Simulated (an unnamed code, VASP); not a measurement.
# Ti21Si10O62 (liquid 68TiO2-32SiO2 (mol %) at 3000 K) in two plane-wave programs

Wanted: the spread between two codes on one cell, functional and k mesh. Of the first pair: The structure shown is the start of the unnamed-code relaxation below; VASP solves that cell, so the two are compared at the walk's first step.

Program: the unnamed code. Level of theory: plane waves, with VASP 6.6.1 beside it; PBE. Results are calculated unless marked as measured.

### Step 1. Starting point

The cell holds 93 atoms: 21 Ti, 10 Si and 62 O. Cell: a = 11.904 Å, b = 11.904 Å, c = 11.904 Å, α = 90.0°, β = 90.0°, γ = 90.0°. As first built, before any earlier steps moved the atoms or strained the cell (in the runner's words): 93 atoms (21 Ti, 10 Si, 62 O) placed at random at 3.07 g/cm^3, melted at 4000 K for 10 ps at fixed volume with the Morse and Coulomb pair potential with partial charges (Pedone, Malavasi, Menziani, Cormack and Segre, J. Phys. Chem. B 110, 11780 (2006)). Snapshot at the end of a hold of 10 ps at 3000 K and zero pressure.

### Step 2. The unnamed code: relaxation, PBE

The unnamed code runs on its default PAW (the set named soft_2) files.

The two programs are compared at the cell with which this relaxation starts, whose forces are those of its first step.

The input, input.yaml:

```yaml
crystal:
  lattice:
    - [11.90411, 0.0, 0.0]
    - [0.0, 11.90411, 0.0]
    - [0.0, 0.0, 11.90411]
  atoms:
    - { symbol: Ti, position: [0.78536, 0.05919, 0.81949] }
    - { symbol: Ti, position: [0.7487, 0.88405, 0.06372] }
    - { symbol: Ti, position: [0.73267, 0.26953, 0.92702] }
    - { symbol: Ti, position: [0.52153, 0.6342, 0.86386] }
    - { symbol: Ti, position: [0.68729, 0.97838, 0.35581] }
    - { symbol: Ti, position: [0.3894, 0.06324, 0.23108] }
    - { symbol: Ti, position: [0.04332, 0.30658, 0.69962] }
    - { symbol: Ti, position: [0.54428, 0.05075, 0.70264] }
    - { symbol: Ti, position: [0.41807, 0.35778, 0.89305] }
    - { symbol: Ti, position: [0.07214, 0.09406, 0.90681] }
    - { symbol: Ti, position: [0.56564, 0.28703, 0.14895] }
    - { symbol: Ti, position: [0.01307, 0.57208, 0.84788] }
    - { symbol: Ti, position: [0.0039, 0.44508, 0.33042] }
    - { symbol: Ti, position: [0.24029, 0.60695, 0.52879] }
    - { symbol: Ti, position: [0.14743, 0.21468, 0.15129] }
    - { symbol: Ti, position: [0.34191, 0.57982, 0.25157] }
    - { symbol: Ti, position: [0.00219, 0.0359, 0.61346] }
    - { symbol: Ti, position: [0.73294, 0.54125, 0.81479] }
    - { symbol: Ti, position: [0.66099, 0.6102, 0.54978] }
    - { symbol: Ti, position: [0.6165, 0.22744, 0.49981] }
    - { symbol: Ti, position: [0.23559, 0.49996, 0.02716] }
    - { symbol: Si, position: [0.84414, 0.39572, 0.52954] }
    - { symbol: Si, position: [0.44294, 0.77774, 0.63352] }
    - { symbol: Si, position: [0.32326, 0.99301, 0.86091] }
    - { symbol: Si, position: [0.61553, 0.54778, 0.27712] }
    - { symbol: Si, position: [0.82476, 0.66637, 0.2133] }
    - { symbol: Si, position: [0.10132, 0.86325, 0.80205] }
    - { symbol: Si, position: [0.31608, 0.3719, 0.63677] }
    - { symbol: Si, position: [0.87715, 0.83907, 0.43432] }
    - { symbol: Si, position: [0.44966, 0.83168, 0.03568] }
[... 57 atom lines left out ...]
    - { symbol: O, position: [0.58101, 0.16032, 0.6252] }
    - { symbol: O, position: [0.03434, 0.94358, 0.87398] }
    - { symbol: O, position: [0.8604, 0.77628, 0.29617] }
    - { symbol: O, position: [0.46413, 0.70072, 0.99672] }
    - { symbol: O, position: [0.25505, 0.12888, 0.2202] }
    - { symbol: O, position: [0.6597, 0.65331, 0.88316] }
kpoints:
  mp_grid: { grid: [1, 1, 1] }
hamiltonian:
  xc: pbe
scf:
  occupations: { method: fermi_dirac, width: 0.259 }
output:
  forces: true
relax:
  f_tol: 0.06
  max_steps: 150
```

Run with:

```
> dft run input.yaml --threads 4 --pin off --max-ram 8192MiB --backend cpu --events-out ev --progress --plain --runs-dir out
```

Numbers of over 12 decimals in the logs are rounded to 6 here.

Log:

```text
band count auto-derived: 455 (N_el = 664.0; filled up to band 332; 425 by the electrons, moments and atoms)
Engine: dft, aarch64-unknown-linux-gnu
Pseudopotentials: kind: paw
Pseudopotential: Ti, paw, valence charge 12, recommended cutoff 420 eV (normal), Ti.paw
Pseudopotential: Si, paw, valence charge 4, recommended cutoff 420 eV (normal), Si.paw
Pseudopotential: O, paw, valence charge 6, recommended cutoff 420 eV (normal), O.paw
Functional definition: PBE
  parameter kappa = 0.804
  parameter beta = 0.066725
  exchange = pbe_x(kappa = kappa, mu = beta*pi^2/3)
  correlation = pbe_c(beta = beta)
Crystal: 93 atoms, lattice volume = 1686.906 Å³
Basis set: ecut = 420 eV, 32987 PW (Γ), exchange–correlation on 160×160×160 points (8 copies of the dense FFT grid, shifted against one another)
Bands: 455, of which v1, the nominal top of the filled ones, is band 332 counted from 1 (331 counted from 0)
Symmetry: 1 space group operations
Space group: P1 (ITA 1), of the structure as read, at distance tolerance 1.2e-4 Å
k-points: 1
Non-local potential: Ti, projectors of the file, l = 0: 3, l = 1: 2, l = 2: 3, l = 3: 1
Non-local potential: Si, projectors of the file, l = 0: 2, l = 1: 2, l = 2: 2
Non-local potential: O, projectors of the file, l = 0: 2, l = 1: 2, l = 2: 1
PAW form: soft (Blöchl's): semilocal exchange-correlation on the pseudo side does not see the compensation charge
PAW one-centre angular grid: Ti, 590 points (default); XC on 64 Gauss nodes
PAW one-centre angular grid: Si, 110 points (default); XC on 64 Gauss nodes
PAW one-centre angular grid: O, 110 points (default); XC on 64 Gauss nodes
Initial density: superposition of atomic densities (neutral atoms: chi_scale 0, normalization atom), corrected by the library's trained network
Initial wavefunctions: pseudopotential atomic-orbital guess
Functional: x = pbe(κ = 0.804, μ = 0.219515), c = pbe(β = 0.066725)
SCF iter   1: F=—  HF=-94102.396967 eV  |F-HF|=—  |Δ(HF+E_count)|=         —  Δρ=6.86e-3  dr2=1.55e0  ethr=1.77e-3  ⟨swp⟩=5.0  Hψ=1852  notcnv=0
preconditioner: auto → LDOS  [insulator: Δε(μ)=0.869 eV  Ē_g=10.936 eV  σ=0.259 eV  W_gap=0.68  n_scr=364 (ndim 8)  ℏωp=20.1 eV  f_vac=0.295  D(μ)=6.01/eV (n_scr^D=18)  ε∞_Penn≈4.4  β→1.0]
SCF iter   2: F=—  HF=-94102.855704 eV  |F-HF|=—  |Δ(HF+E_count)|=   4.59e-1  Δρ=1.23e-2  dr2=3.85e0  ethr=2.34e-4  ⟨swp⟩=2.0  Hψ=900  notcnv=0  recentre
SCF iter   3: F=—  HF=-94102.287760 eV  |F-HF|=—  |Δ(HF+E_count)|=   5.68e-1  Δρ=4.59e-3  dr2=5.65e-1  ethr=2.34e-4  ⟨swp⟩=2.0  Hψ=854  notcnv=0
SCF iter   4: F=—  HF=-94102.227296 eV  |F-HF|=—  |Δ(HF+E_count)|=   6.05e-2  Δρ=2.00e-3  dr2=9.50e-2  ethr=8.51e-5  ⟨swp⟩=2.0  Hψ=525  notcnv=0
SCF iter   5: F=—  HF=-94102.216949 eV  |F-HF|=—  |Δ(HF+E_count)|=   1.03e-2  Δρ=6.18e-4  dr2=8.29e-3  ethr=1.43e-5  ⟨swp⟩=2.0  Hψ=725  notcnv=0
SCF iter   6: F=—  HF=-94102.217717 eV  |F-HF|=—  |Δ(HF+E_count)|=   7.68e-4  Δρ=4.35e-4  dr2=4.01e-3  ethr=1.25e-6  ⟨swp⟩=2.0  Hψ=794  notcnv=0
SCF iter   7: F=—  HF=-94102.217708 eV  |F-HF|=—  |Δ(HF+E_count)|=   8.62e-6  Δρ=1.71e-4  dr2=4.50e-4  ethr=6.04e-7  ⟨swp⟩=2.0  Hψ=749  notcnv=0
SCF iter   8: F=—  HF=-94102.217874 eV  |F-HF|=—  |Δ(HF+E_count)|=   1.66e-4  Δρ=9.67e-5  dr2=1.43e-4  ethr=6.78e-8  ⟨swp⟩=2.0  Hψ=606  notcnv=0
SCF iter   9: F=-94102.217921 eV  HF=-94102.217931 eV  |F-HF|=1.01e-5  |Δ(HF+E_count)|=   5.73e-5  Δρ=4.49e-5  dr2=3.49e-5  ethr=1.36e-8  ⟨swp⟩=2.0  Hψ=1390  notcnv=0
SCF 1 converged in 9 iterations: F = -94102.217921 eV  dr2 = 3.49e-5
  greatest PAW one-centre occupation: 0.999 electrons in one spin orbital (limit 2), on the Ti atom at site 6 (counted from 0), in its partial waves of l = 0
relax step   1: F+E_penalty+E_count = -94102.21792119 eV  Δ(F+E_penalty+E_count) = +0.000e0 eV  max|allowed force component| = 1.317e1 eV/Å  Δτ_max = 0.0000 Å  (9 SCF iters, dr2 threshold 9.00e-5 eV, accepted)
Initial density: handed on by an earlier stage of this run
Initial wavefunctions: those handed on with the density
iter 1 solved again at ethr=7.19e-4 eV; its pass at ethr=3.10e-3 eV (dr2=4.77e0 eV) is discarded
SCF iter   1: F=—  HF=-94121.112543 eV  |F-HF|=—  |Δ(HF+E_count)|=         —  Δρ=1.82e-2  dr2=4.77e0  ethr=7.19e-4  ⟨swp⟩=1.0  Hψ=1980  notcnv=0
preconditioner: auto → LDOS  [insulator: Δε(μ)=1.495 eV  Ē_g=10.983 eV  σ=0.259 eV  W_gap=0.89  n_scr=364 (ndim 8)  ℏωp=20.1 eV  f_vac=0.297  D(μ)=3.14/eV (n_scr^D=6)  ε∞_Penn≈4.4  β→1.0]
SCF iter   2: F=—  HF=-94125.212110 eV  |F-HF|=—  |Δ(HF+E_count)|=    4.10e0  Δρ=3.62e-2  dr2=3.31e1  ethr=7.18e-4  ⟨swp⟩=4.0  Hψ=1481  notcnv=0  recentre
SCF iter   3: F=—  HF=-94120.492091 eV  |F-HF|=—  |Δ(HF+E_count)|=    4.72e0  Δρ=1.03e-2  dr2=1.91e0  ethr=7.18e-4  ⟨swp⟩=3.0  Hψ=1425  notcnv=0
SCF iter   4: F=—  HF=-94120.264708 eV  |F-HF|=—  |Δ(HF+E_count)|=   2.27e-1  Δρ=3.99e-3  dr2=3.19e-1  ethr=2.88e-4  ⟨swp⟩=2.0  Hψ=588  notcnv=0
[...]
atom  76  O     -0.00168113    -0.00324701     0.00548367
  atom  77  O     -0.02473677     0.01147271     0.00443003
  atom  78  O      0.00248819    -0.00931237    -0.00485905
  atom  79  O     -0.00335165    -0.00036932    -0.00751387
  atom  80  O     -0.00186834     0.00054142     0.00795895
  atom  81  O     -0.00143000    -0.00287225     0.00422107
  atom  82  O     -0.00045129    -0.00309451    -0.01088016
  atom  83  O      0.00804830     0.00763638    -0.00354320
  atom  84  O     -0.00762870     0.01071233     0.00018929
  atom  85  O     -0.00717687     0.00402123     0.00737192
  atom  86  O      0.02511252    -0.00737709     0.01169498
  atom  87  O      0.00726656     0.00708389    -0.00367837
  atom  88  O      0.00962612     0.04829769    -0.03035240
  atom  89  O      0.00271241     0.02815903     0.00701868
  atom  90  O      0.01178606     0.00303276     0.01024988
  atom  91  O     -0.00981276     0.00827348     0.00042448
  atom  92  O     -0.00649155     0.00654111    -0.00037703
  atom  93  O     -0.00048724    -0.00077931    -0.00701550
  max |Σ_I F_I| component: 9.95e-5 eV/Å
--- Relaxed structure (30 steps of the walk, 28 accepted, 0 SCFs on fresh bases) ---
  F+E_penalty+E_count = -94142.91427952 eV   max|allowed force component| = 4.830e-2 eV/Å
  atoms:
    - { symbol: Ti, position: [0.785315, 0.039256, 0.830308] }
    - { symbol: Ti, position: [0.720464, 0.902135, 0.093434] }
    - { symbol: Ti, position: [0.786880, 0.261940, 0.919941] }
    - { symbol: Ti, position: [0.546193, 0.674152, 0.873037] }
    - { symbol: Ti, position: [0.627757, 0.998287, 0.340759] }
    - { symbol: Ti, position: [0.398484, 0.075420, 0.178586] }
    - { symbol: Ti, position: [0.091198, 0.218786, 0.622660] }
    - { symbol: Ti, position: [0.531439, 0.0039848, 0.713307] }
    - { symbol: Ti, position: [0.424932, 0.423587, 0.865696] }
    - { symbol: Ti, position: [0.079114, 0.128451, 0.910389] }
    - { symbol: Ti, position: [0.579652, 0.309913, 0.102506] }
    - { symbol: Ti, position: [0.071296, 0.611175, 0.830019] }
    - { symbol: Ti, position: [-0.056944, 0.447607, 0.272528] }
    - { symbol: Ti, position: [0.230988, 0.618404, 0.568656] }
    - { symbol: Ti, position: [0.156117, 0.251112, 0.158227] }
    - { symbol: Ti, position: [0.327257, 0.654052, 0.274680] }
    - { symbol: Ti, position: [-0.013257, -0.041465, 0.611553] }
    - { symbol: Ti, position: [0.778809, 0.548341, 0.808206] }
    - { symbol: Ti, position: [0.680700, 0.603871, 0.536663] }
    - { symbol: Ti, position: [0.592917, 0.232453, 0.529804] }
    - { symbol: Ti, position: [0.216959, 0.495099, 0.044041] }
    - { symbol: Si, position: [0.856132, 0.354181, 0.508778] }
    - { symbol: Si, position: [0.471261, 0.770601, 0.623364] }
    - { symbol: Si, position: [0.322574, 0.995044, 0.910816] }
    - { symbol: Si, position: [0.587991, 0.532952, 0.291498] }
    - { symbol: Si, position: [0.796749, 0.672181, 0.206382] }
    - { symbol: Si, position: [0.116351, 0.874410, 0.832595] }
    - { symbol: Si, position: [0.342120, 0.354689, 0.601522] }
    - { symbol: Si, position: [0.825340, 0.813119, 0.424336] }
    - { symbol: Si, position: [0.441506, 0.828084, 0.081188] }
    - { symbol: Si, position: [0.947522, 0.593497, 0.498283] }
    - { symbol: O, position: [0.431815, 0.019659, 0.832543] }
    - { symbol: O, position: [0.069799, 0.182995, 0.057861] }
    - { symbol: O, position: [0.373613, 0.954248, 1.043192] }
    - { symbol: O, position: [0.570454, 0.874550, 0.094447] }
    - { symbol: O, position: [0.511136, 0.353160, -0.025265] }
    - { symbol: O, position: [0.241859, 0.579750, 0.170061] }
    - { symbol: O, position: [0.732721, 0.305240, 0.546963] }
    - { symbol: O, position: [0.921138, 0.592550, 0.785788] }
    - { symbol: O, position: [0.514859, 0.760814, 0.754166] }
    - { symbol: O, position: [0.902511, 0.163012, 0.904128] }
    - { symbol: O, position: [0.176454, 0.595345, 0.724898] }
    - { symbol: O, position: [0.071159, 0.078264, 0.567253] }
    - { symbol: O, position: [0.374065, 0.355807, 0.736715] }
    - { symbol: O, position: [-0.014936, 0.551772, 0.372446] }
    - { symbol: O, position: [0.866493, 0.555114, 0.183335] }
    - { symbol: O, position: [0.059685, 0.641139, 0.552404] }
    - { symbol: O, position: [0.704277, 0.878974, 0.419343] }
    - { symbol: O, position: [0.665045, -0.038968, 0.763989] }
    - { symbol: O, position: [0.637386, 0.511462, 0.420770] }
    - { symbol: O, position: [0.239324, 0.100759, 0.929456] }
    - { symbol: O, position: [0.696430, 0.550408, 0.673911] }
    - { symbol: O, position: [0.719661, 0.270154, 0.061124] }
    - { symbol: O, position: [0.089904, 0.205785, 0.774045] }
    - { symbol: O, position: [0.376631, 0.784669, 0.192763] }
[...]
- { symbol: O, position: [0.346519, 0.717562, 0.607151] }
    - { symbol: O, position: [0.699903, 0.170142, 0.837680] }
    - { symbol: O, position: [0.562866, 0.136929, 0.640940] }
    - { symbol: O, position: [0.050044, 0.979215, 0.894065] }
    - { symbol: O, position: [0.854923, 0.754677, 0.303546] }
    - { symbol: O, position: [0.450798, 0.733682, 0.982920] }
    - { symbol: O, position: [0.267832, 0.144155, 0.212519] }
    - { symbol: O, position: [0.696517, 0.650455, 0.893425] }
```

Wall time 10 min (4 threads of Arm Neoverse V1, shared host); peak memory 2.3 GiB.

The column dr2 measures how far the density is from self-consistency, as an energy; F and HF (Harris–Foulkes) agree once it is small.

### Step 3. VASP: single point, PBE, start cell, pair 1

The same cell, functional, mesh and smearing now go to VASP, with its own data sets.

Lines of VASP's logs that name or quote its potential files are left out.

The input, INCAR:

```
SYSTEM = Ti21Si10O62
PREC = Accurate
ENCUT = 520
EDIFF = 1E-06
NELM = 120
ISMEAR = -1
SIGMA = 0.259
LREAL = Auto
ALGO = Normal
GGA = PE
NBANDS = 400
LASPH = .TRUE.
LORBIT = 11
LWAVE = .FALSE.
LCHARG = .FALSE.
ISIF = 2
GGA_COMPAT = .FALSE.
EFERMI = MIDGAP
NCORE = 2
```

The input, POSCAR:

```
Ti21Si10O62
1.0
   11.9041100000      0.0000000000      0.0000000000
    0.0000000000     11.9041100000      0.0000000000
    0.0000000000      0.0000000000     11.9041100000
Ti Si O
21 10 62
Direct
    0.7853590063      0.0591896412      0.8194900753
    0.7486993988      0.8840476104      0.0637174892
    0.7326713211      0.2695287594      0.9270159634
    0.5215341592      0.6342011289      0.8638613050
    0.6872920361      0.9783763759      0.3558098841
    0.3894033237      0.0632386629      0.2310798539
    0.0433211723      0.3065831885      0.6996239114
    0.5442826049      0.0507471789      0.7026396765
    0.4180740937      0.3577839923      0.8930529036
    0.0721431506      0.0940599507      0.9068128571
    0.5656365743      0.2870269176      0.1489485564
    0.0130711158      0.5720797271      0.8478836301
    0.0038978134      0.4450815727      0.3304236940
    0.2402867581      0.6069500366      0.5287921567
    0.1474280732      0.2146821560      0.1512922848
    0.3419071228      0.5798165508      0.2515685759
    0.0021925201      0.0359035661      0.6134603931
    0.7329401358      0.5412500389      0.8147942181
    0.6609901958      0.6102010146      0.5497765058
    0.6165013596      0.2274424547      0.4998105696
    0.2355909010      0.4999617779      0.0271586872
    0.8441370249      0.3957204697      0.5295397976
    0.4429394554      0.7777397890      0.6335206916
    0.3232581016      0.9930099772      0.8609127436
    0.6155269063      0.5477771963      0.2771227752
    0.8247571637      0.6663664902      0.2132960801
    0.1013179482      0.8632480715      0.8020507203
    0.3160841088      0.3718967651      0.6367716696
    0.8771508328      0.8390715476      0.4343205834
    0.4496598234      0.8316791427      0.0356767537
[... 57 atom lines left out ...]
    0.5810094161      0.1603227793      0.6251958357
    0.0343410805      0.9435816705      0.8739838594
    0.8604003155      0.7762781090      0.2961666181
    0.4641338160      0.7007159712      0.9967229806
    0.2550463663      0.1288798575      0.2202012582
    0.6596965250      0.6533121754      0.8831571617
```

The input, KPOINTS:

```
Automatic mesh
0
Gamma
1 1 1
0 0 0
```

Potentials, in the order of the species: Ti_sv, Si and O (PBE family, release 64).

Run with:

```
> mpirun -np 8 vasp_gam
```

Log:

```text
[banner, memory and clock lines left out]
running    8 mpi-ranks, on    1 nodes
[...]
LDA part: xc-table for (Slater+PW92), standard interpolation
 POSCAR, INCAR and KPOINTS ok, starting setup
[...]
entering main loop
       N       E                     dE             d eps       ncg     rms          rms(c)
DAV:   1     0.109790461392E+05    0.10979E+05   -0.36841E+05   800   0.181E+03
DAV:   2     0.150344844853E+04   -0.94756E+04   -0.89684E+04   832   0.545E+02
DAV:   3    -0.745311005239E+03   -0.22488E+04   -0.21539E+04   936   0.246E+02
DAV:   4    -0.953924127386E+03   -0.20861E+03   -0.20774E+03  1128   0.831E+01
[...]
DAV:  25    -0.750025383046E+03    0.47166E-05   -0.42663E-06   816   0.476E-03    0.377E-03
DAV:  26    -0.750025381896E+03    0.11501E-05   -0.12655E-06   576   0.291E-03    0.231E-03
DAV:  27    -0.750025381461E+03    0.43467E-06   -0.11077E-06   528   0.239E-03
   1 F= -.75002538E+03 E0= -.74911276E+03  d E =-.182523E+01
```

Hardware: 8 MPI ranks of Intel Xeon Platinum 8488C (Sapphire Rapids), shared host.

Parts of OUTCAR (step 3):

```text
  FREE ENERGIE OF THE ION-ELECTRON SYSTEM (eV)
  ---------------------------------------------------
  free  energy   TOTEN  =      -750.0253814611 eV

  energy  without entropy=     -748.2001480817  energy(sigma->0) =     -749.11276477
```

This run has no spin polarisation, so a moment on Ti, if there is one, isn't seen.

[end of part 1 of 2]

[Lines on the potential files, build, host, timing and source positions are cut from VASP's logs without a mark.]

[Logs are printed without paths, hosts, clocks, repeated set-up lines and the standing remarks that a program may print on its own settings, such as how far it seeks lower states.]

[Hosts, paths, dates, database ids (printed as entryN), source tags and the programs' standing remarks are cut or masked in the printed files.]

[VASP runs that did not converge can be left out without a line of their own.]
